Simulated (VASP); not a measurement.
# CsPbBr3 (Pm-3m) in VASP: notebook

The runs below take CsPbBr3 through single point, with PBEsol, r2SCAN.

Program: VASP 6.6.1. These are calculated values, not measurements. Logs are shortened: lines on timing, memory, paths and dates and some standing lists are left out, and cuts for length are marked.

## (1) The cell of the first run

Symmetry: Pm-3m, No. 221, cubic system. The conventional cell has a = 5.949 Å, b = 5.949 Å, c = 5.949 Å, α = 90.00°, β = 90.00°, γ = 90.00°. Within 5.5 Å of Cs (site symmetry m-3m) lie 12 Br at 4.21 Å and 8 Pb at 5.15 Å. Within 3.9 Å of Pb (site symmetry m-3m) lie 6 Br at 2.97 Å. Br (site symmetry 4/mmm) has 2 Pb at 2.97 Å within 3.9 Å.

## (2) Single point, PBEsol

Contents of INCAR:

```
SYSTEM = CsPbBr3
PREC = Accurate ; ENCUT = 520
EDIFF = 1E-6 ; ISMEAR = 0
SIGMA = 0.01 ; LREAL = .False.
LASPH = .True. ; NELM = 60
ALGO = Normal ; ISIF = 2
LWAVE = .False. ; LCHARG = .False.
GGA = PS ; NBANDS = 30
LUSENCCL = .False.
```

Contents of KPOINTS:

```
regular mesh
0
Gamma
  2 2 2
  0 0 0
```

Contents of POSCAR:

```
CsPbBr3
1.0
    5.9486308200      0.0000000000      0.0000000000
    0.0000000000      5.9486308200      0.0000000000
    0.0000000000      0.0000000000      5.9486308200
Cs Pb Br
1 1 3
Direct
    0.0000000000      0.0000000000      0.0000000000
    0.5000000000      0.5000000000      0.5000000000
    0.5000000000      0.5000000000      0.0000000000
    0.5000000000      0.0000000000      0.5000000000
    0.0000000000      0.5000000000      0.5000000000
```

Potentials or basis: VASP PAW PBE potentials, release 64 (Cs_sv, Pb_d, Br).

On the command line:

```
$ cat potpaw_PBE.64/Cs_sv/POTCAR potpaw_PBE.64/Pb_d/POTCAR potpaw_PBE.64/Br/POTCAR > POTCAR
$ mpirun -np 1 vasp_std > vasp.out
```

OUTCAR:

```text
SYSTEM = CsPbBr3
   PREC = Accurate
   ENCUT = 520
   EDIFF = 1E-6
   ISMEAR = 0
   LREAL = .False.
   LASPH = .True.
   NELM = 60
   ISIF = 2
   GGA = PS

 ion  position               nearest neighbor table
   1  0.000  0.000  0.000-
   2  0.500  0.500  0.500-   3 2.97   4 2.97   5 2.97   3 2.97   4 2.97   5 2.97
   3  0.500  0.500  0.000-   2 2.97   2 2.97
   4  0.500  0.000  0.500-   2 2.97   2 2.97
   5  0.000  0.500  0.500-   2 2.97   2 2.97

  LATTYP: Found a simple cubic cell.
 ALAT       =     5.9486308200

  Lattice vectors:

 A1 = (   5.9486308200,   0.0000000000,   0.0000000000)
 A2 = (   0.0000000000,   5.9486308200,   0.0000000000)
 A3 = (   0.0000000000,   0.0000000000,   5.9486308200)

Analysis of symmetry for initial positions (statically):
=====================================================================
 Subroutine PRICEL returns:
 Original cell was already a primitive cell.

 Routine SETGRP: Setting up the symmetry group for a
 simple cubic supercell.

 Subroutine GETGRP returns: Found 48 space group operations
 (whereof 48 operations were pure point group operations)
 out of a pool of 48 trial point group operations.

The static configuration has the point symmetry O_h .

Analysis of symmetry for dynamics (positions and initial velocities):
=====================================================================
 Subroutine PRICEL returns:
 Original cell was already a primitive cell.

 Routine SETGRP: Setting up the symmetry group for a
 simple cubic supercell.

 Subroutine GETGRP returns: Found 48 space group operations
 (whereof 48 operations were pure point group operations)
 out of a pool of 48 trial point group operations.

The dynamic configuration has the point symmetry O_h .

 Subroutine INISYM returns: Found 48 space group operations
 (whereof 48 operations are pure point group operations),
 and found     1 'primitive' translations

----------------------------------------------------------------------------------------

                                     Primitive cell

  volume of cell :     210.4995

  direct lattice vectors                    reciprocal lattice vectors
     5.948630820  0.000000000  0.000000000     0.168105910  0.000000000  0.000000000
     0.000000000  5.948630820  0.000000000     0.000000000  0.168105910  0.000000000
     0.000000000  0.000000000  5.948630820     0.000000000  0.000000000  0.168105910

  length of vectors
     5.948630820  5.948630820  5.948630820     0.168105910  0.168105910  0.168105910

  position of ions in fractional coordinates (direct lattice)
     0.000000000  0.000000000  0.000000000
     0.500000000  0.500000000  0.500000000
     0.500000000  0.500000000  0.000000000
     0.500000000  0.000000000  0.500000000
     0.000000000  0.500000000  0.500000000

  ion indices of the primitive-cell ions
   primitive index   ion index
                 1           1
                 2           2
                 3           3
                 4           4
                 5           5

----------------------------------------------------------------------------------------

 KPOINTS: regular mesh

Automatic generation of k-mesh.
 Grid dimensions read from file:
 generate k-points for:    2    2    2

 Generating k-lattice:

  Cartesian coordinates                     Fractional coordinates (reciprocal lattice)
     0.084052955  0.000000000  0.000000000     0.500000000  0.000000000  0.000000000
     0.000000000  0.084052955  0.000000000     0.000000000  0.500000000  0.000000000
     0.000000000  0.000000000  0.084052955     0.000000000  0.000000000  0.500000000

  Length of vectors
     0.084052955  0.084052955  0.084052955

  Shift w.r.t. Gamma in fractional coordinates (k-lattice)
     0.000000000  0.000000000  0.000000000

 Subroutine IBZKPT returns following result:
 ===========================================

 Found      4 irreducible k-points:

 Following reciprocal coordinates:
            Coordinates               Weight
  0.000000  0.000000  0.000000      1.000000
  0.500000  0.000000  0.000000      3.000000
  0.500000  0.500000  0.000000      3.000000
  0.500000  0.500000  0.500000      1.000000
   k-points           NKPTS =      4   k-points in BZ     NKDIM =      4   number of bands    NBANDS=     30
   number of dos      NEDOS =    301   number of ions     NIONS =      5
   total plane-waves  NPLWV = 110592
   dimension x,y,z NGX =    48 NGY =   48 NGZ =   48
   dimension x,y,z NGXF=    96 NGYF=   96 NGZF=   96
   ions per type =               1   1   3
   NGX,Y,Z   is equivalent  to a cutoff of  13.41, 13.41, 13.41 a.u.
   NGXF,Y,Z  is equivalent  to a cutoff of  26.83, 26.83, 26.83 a.u.
 SYSTEM =  CsPbBr3
   PREC   = accura    normal or accurate (medium, high low for compatibility)
   ISTART =      0    job   : 0-new  1-cont  2-samecut
   ICHARG =      2    charge: 1-file 2-atom 10-const
   ISPIN  =      1    spin polarized calculation?
   LNONCOLLINEAR =      F non collinear calculations
   LSORBIT =      F    spin-orbit coupling
   LASPH  =      T    aspherical Exc in radial PAW
   ENCUT  =  520.0 eV  38.22 Ry    6.18 a.u.  11.06 11.06 11.06*2*pi/ulx,y,z
   NELM   =     60;   NELMIN=  2; NELMDL= -5     # of ELM steps
   EDIFF  = 0.1E-05   stopping-criterion for ELM
   LREAL  =      F    real-space projection
   EDIFFG = 0.1E-04   stopping-criterion for IOM
   NSW    =      0    number of steps for IOM
   IBRION =     -1    ionic relax: 0-MD 1-quasi-New 2-CG
   NFREE  =      0    steps in history (QN), initial steepest desc. (CG)
   ISIF   =      2    stress and relaxation
   ISYM   =      2    0-nonsym 1-usesym 2-fastsym
   POTIM  = 0.5000    time-step for ionic-motion
   TEBEG  =    0.0;   TEEND  =   0.0 temperature during run
   PSTRESS=    0.0 pullay stress
   NELECT =      44.0000    total number of electrons
   NUPDOWN=      -1.0000    fix difference up-down
   EMIN   =  10.00;   EMAX   =-10.00  energy-range for DOS
   EFERMI =   0.00;   METHOD = LEGACY
   ISMEAR =     0;   SIGMA  =   0.01  broadening in eV -4-tet -1-fermi 0-gaus
   EFERMI_NEDOS =   21; number of points for ismear=-14 and -15
   IALGO  =     38    algorithm
   IMIX   =      4    mixing-type and parameters
     AMIX     =   0.40;   BMIX     =  1.00
     AMIX_MAG =   1.60;   BMIX_MAG =  1.00
  volume/ion in A,a.u.               =      42.10       284.10
  Fermi-wavevector in a.u.,A,eV,Ry     =   0.971573  1.836006 12.843271  0.943954
  Thomas-Fermi vector in A             =   2.101801
   LORBIT       =      0    0 simple, 1 ext, 2 COOP (PROOUT), +10 PAW based schemes
   GGA     = PS    functional components
   LHFCALC =     F    Hartree Fock is set to
   AEXX    =    0.0000 exact exchange contribution
   IVDW    =     0    specifies the selected vdW correction
   LEPSILON=     F    determine dielectric tensor
   LRPA    =     F    only Hartree local field effects (RPA)
 non-spin polarized calculation
 Gauss-broadening in eV      SIGMA  =   0.01
  energy-cutoff  :      520.00
  volume of cell :      210.50
 maximum number of plane-waves:      5702
 NGX is ok and might be reduce to    48
   NGX = 23   NGY = 23   NGZ = 23

 number of electron      43.9999990 magnetization

 Free energy of the ion-electron system (eV)
  ---------------------------------------------------
  ext. energy  EPLUGINS =         0.00000000
  ---------------------------------------------------
  free energy    TOTEN  =       -16.14177933 eV

  energy without entropy =      -16.14177933  energy(sigma->0) =      -16.14177933

 E-fermi :   0.8063     XC(G=0):  -7.6385

 val. band max:        0.7585225609   @ k =   0.5000   0.5000   0.5000
 cond. band min:       2.2619621654   @ k =   0.5000   0.5000   0.5000
 fundamental gap:      1.5034396045
 Fermi energy:         0.8062881840

 k-point     1 :       0.0000    0.0000    0.0000
  band No.  band energies     occupation
      1     -20.4989      2.00000
      2     -16.0772      2.00000
      3     -16.0772      2.00000
      4     -15.9559      2.00000
      5     -15.9559      2.00000
      6     -15.9559      2.00000
[... 22 lines left out ...]
     29       6.5592      0.00000
     30       6.5592      0.00000

 k-point     2 :       0.5000    0.0000    0.0000
  band No.  band energies     occupation
      1     -20.4980      2.00000
      2     -16.0771      2.00000
      3     -16.0304      2.00000
      4     -15.9566      2.00000
      5     -15.9566      2.00000
      6     -15.9558      2.00000
[... 22 lines left out ...]
     29       6.3331      0.00000
     30       7.1192      0.00000

 k-point     3 :       0.5000    0.5000    0.0000
  band No.  band energies     occupation
      1     -20.4973      2.00000
      2     -16.0547      2.00000
      3     -16.0037      2.00000
      4     -15.9574      2.00000
      5     -15.9566      2.00000
      6     -15.9566      2.00000
[... 22 lines left out ...]
     29       6.9796      0.00000
     30       6.9935      0.00000

 k-point     4 :       0.5000    0.5000    0.5000
  band No.  band energies     occupation
      1     -20.4967      2.00000
      2     -16.0036      2.00000
      3     -16.0036      2.00000
      4     -15.9574      2.00000
      5     -15.9574      2.00000
      6     -15.9574      2.00000
[... 22 lines left out ...]
     29       6.0806      0.00000
     30       7.3207      0.00000

------------------------ aborting loop because EDIFF is reached ----------------------------------------

  FORCE on cell =-STRESS in cart. coord.  units (eV):
  Direction    XX          YY          ZZ          XY          YZ          ZX
  --------------------------------------------------------------------------------------
  -------------------------------------------------------------------------------------
  Total        0.5725999      0.5725999      0.5725999      0.0000000      0.0000000     -0.0000000
  in kB        4.3582363      4.3582363      4.3582363      0.0000000      0.0000000     -0.0000000
  external PRESSURE =       4.3582363 kB  Pullay stress =       0.0000000 kB

 VOLUME and BASIS-vectors are now :
 -----------------------------------------------------------------------------
  energy-cutoff  :      520.00
  volume of cell :      210.50
      direct lattice vectors                 reciprocal lattice vectors
     5.948630820  0.000000000  0.000000000     0.168105910  0.000000000  0.000000000
     0.000000000  5.948630820  0.000000000     0.000000000  0.168105910  0.000000000
     0.000000000  0.000000000  5.948630820     0.000000000  0.000000000  0.168105910

 POSITION                                       TOTAL-FORCE (eV/Angst)
 -----------------------------------------------------------------------------------
      0.00000      0.00000      0.00000         0.000000      0.000000      0.000000
      2.97432      2.97432      2.97432         0.000000      0.000000      0.000000
      2.97432      2.97432      0.00000         0.000000      0.000000      0.000000
      2.97432      0.00000      2.97432         0.000000      0.000000      0.000000
      0.00000      2.97432      2.97432         0.000000      0.000000      0.000000
 -----------------------------------------------------------------------------------
    total drift:                                0.000000     -0.000000     -0.000000

  FREE ENERGIE OF THE ION-ELECTRON SYSTEM (eV)
  ---------------------------------------------------
  free  energy   TOTEN  =       -16.1417793259 eV

  energy  without entropy=      -16.1417793259  energy(sigma->0) =      -16.14177933
```

Wall time 18 s (1 × NVIDIA H100 80GB with 1 thread of AMD EPYC 7R13 (Zen 3), shared host); peak memory 1.4 GiB.

Results:

* Free energy: -16.1418 eV
* Pressure: 0.4 GPa
* Band gap on the k mesh: 1.50 eV

Caveat: the k points lie up to 0.53 Å⁻¹ apart; the PAW data sets were made with another functional, which shifts forces and pressure a little; spin-orbit coupling is left out, which moves the levels of the heavy elements.

## (3) Single point, r2SCAN

POSCAR is that of step 2.

Contents of INCAR.step1:

```
SYSTEM = CsPbBr3
  PREC = Accurate
  ENCUT = 520
  ISMEAR = 0
  SIGMA = 0.01
  LREAL = .False.
  LASPH = .True.
  NELM = 60
  NBANDS = 30
  GGA = PE
  ALGO = Normal
  EDIFF = 1E-4
  LWAVE = .True.
  LCHARG = .False.
  LUSENCCL = .False.
```

Contents of INCAR.step2:

```
SYSTEM = CsPbBr3
  PREC = Accurate
  ENCUT = 520
  EDIFF = 1E-6
  ISMEAR = 0
  SIGMA = 0.01
  LREAL = .False.
  LASPH = .True.
  NELM = 60
  ALGO = Normal
  ISIF = 2
  LWAVE = .False.
  LCHARG = .False.
  METAGGA = R2SCAN
  LMIXTAU = .True.
  NBANDS = 30
  ISTART = 1
  LUSENCCL = .False.
```

KPOINTS is that of step 2.

Potentials or basis: VASP PAW PBE potentials, release 64 (Cs_sv, Pb_d, Br).

On the command line:

```
$ cat potpaw_PBE.64/Cs_sv/POTCAR potpaw_PBE.64/Pb_d/POTCAR potpaw_PBE.64/Br/POTCAR > POTCAR
$ cp INCAR.step1 INCAR
$ mpirun -np 1 vasp_std > vasp.out
$ cp INCAR.step2 INCAR
$ mpirun -np 1 vasp_std > vasp.out
```

It took 43 s on 1 × NVIDIA H100 80GB with 1 thread of AMD EPYC 7R13 (Zen 3), shared host; peak memory 1.4 GiB.

Results (log left out):

```yaml
Free_energy: -127.9063 eV
Pressure: 1.0 GPa
Band_gap_on_the_k_mesh: 2.04 eV
```

Levels at points of the mesh, in eV from the valence-band top:
```tsv
k point	band 19	band 20	band 21	band 22	band 23	band 24	band 25	band 26
(0.00, 0.00, 0.00)	-1.97	-1.87	-1.87	-1.87	3.72	4.77	4.77	5.57
(0.50, 0.00, 0.00)	-2.09	-1.97	-1.97	-1.35	3.01	5.13	5.69	5.74
(0.50, 0.50, 0.00)	-2.18	-2.13	-1.52	-0.66	2.55	2.55	5.30	5.90
(0.50, 0.50, 0.50)	-1.51	-1.51	-1.51	0.00	2.04	2.04	2.04	5.29
```

Caveat: the k points lie up to 0.53 Å⁻¹ apart; the PAW data sets were made with another functional, which shifts forces and pressure a little; spin-orbit coupling is left out, which moves the levels of the heavy elements.
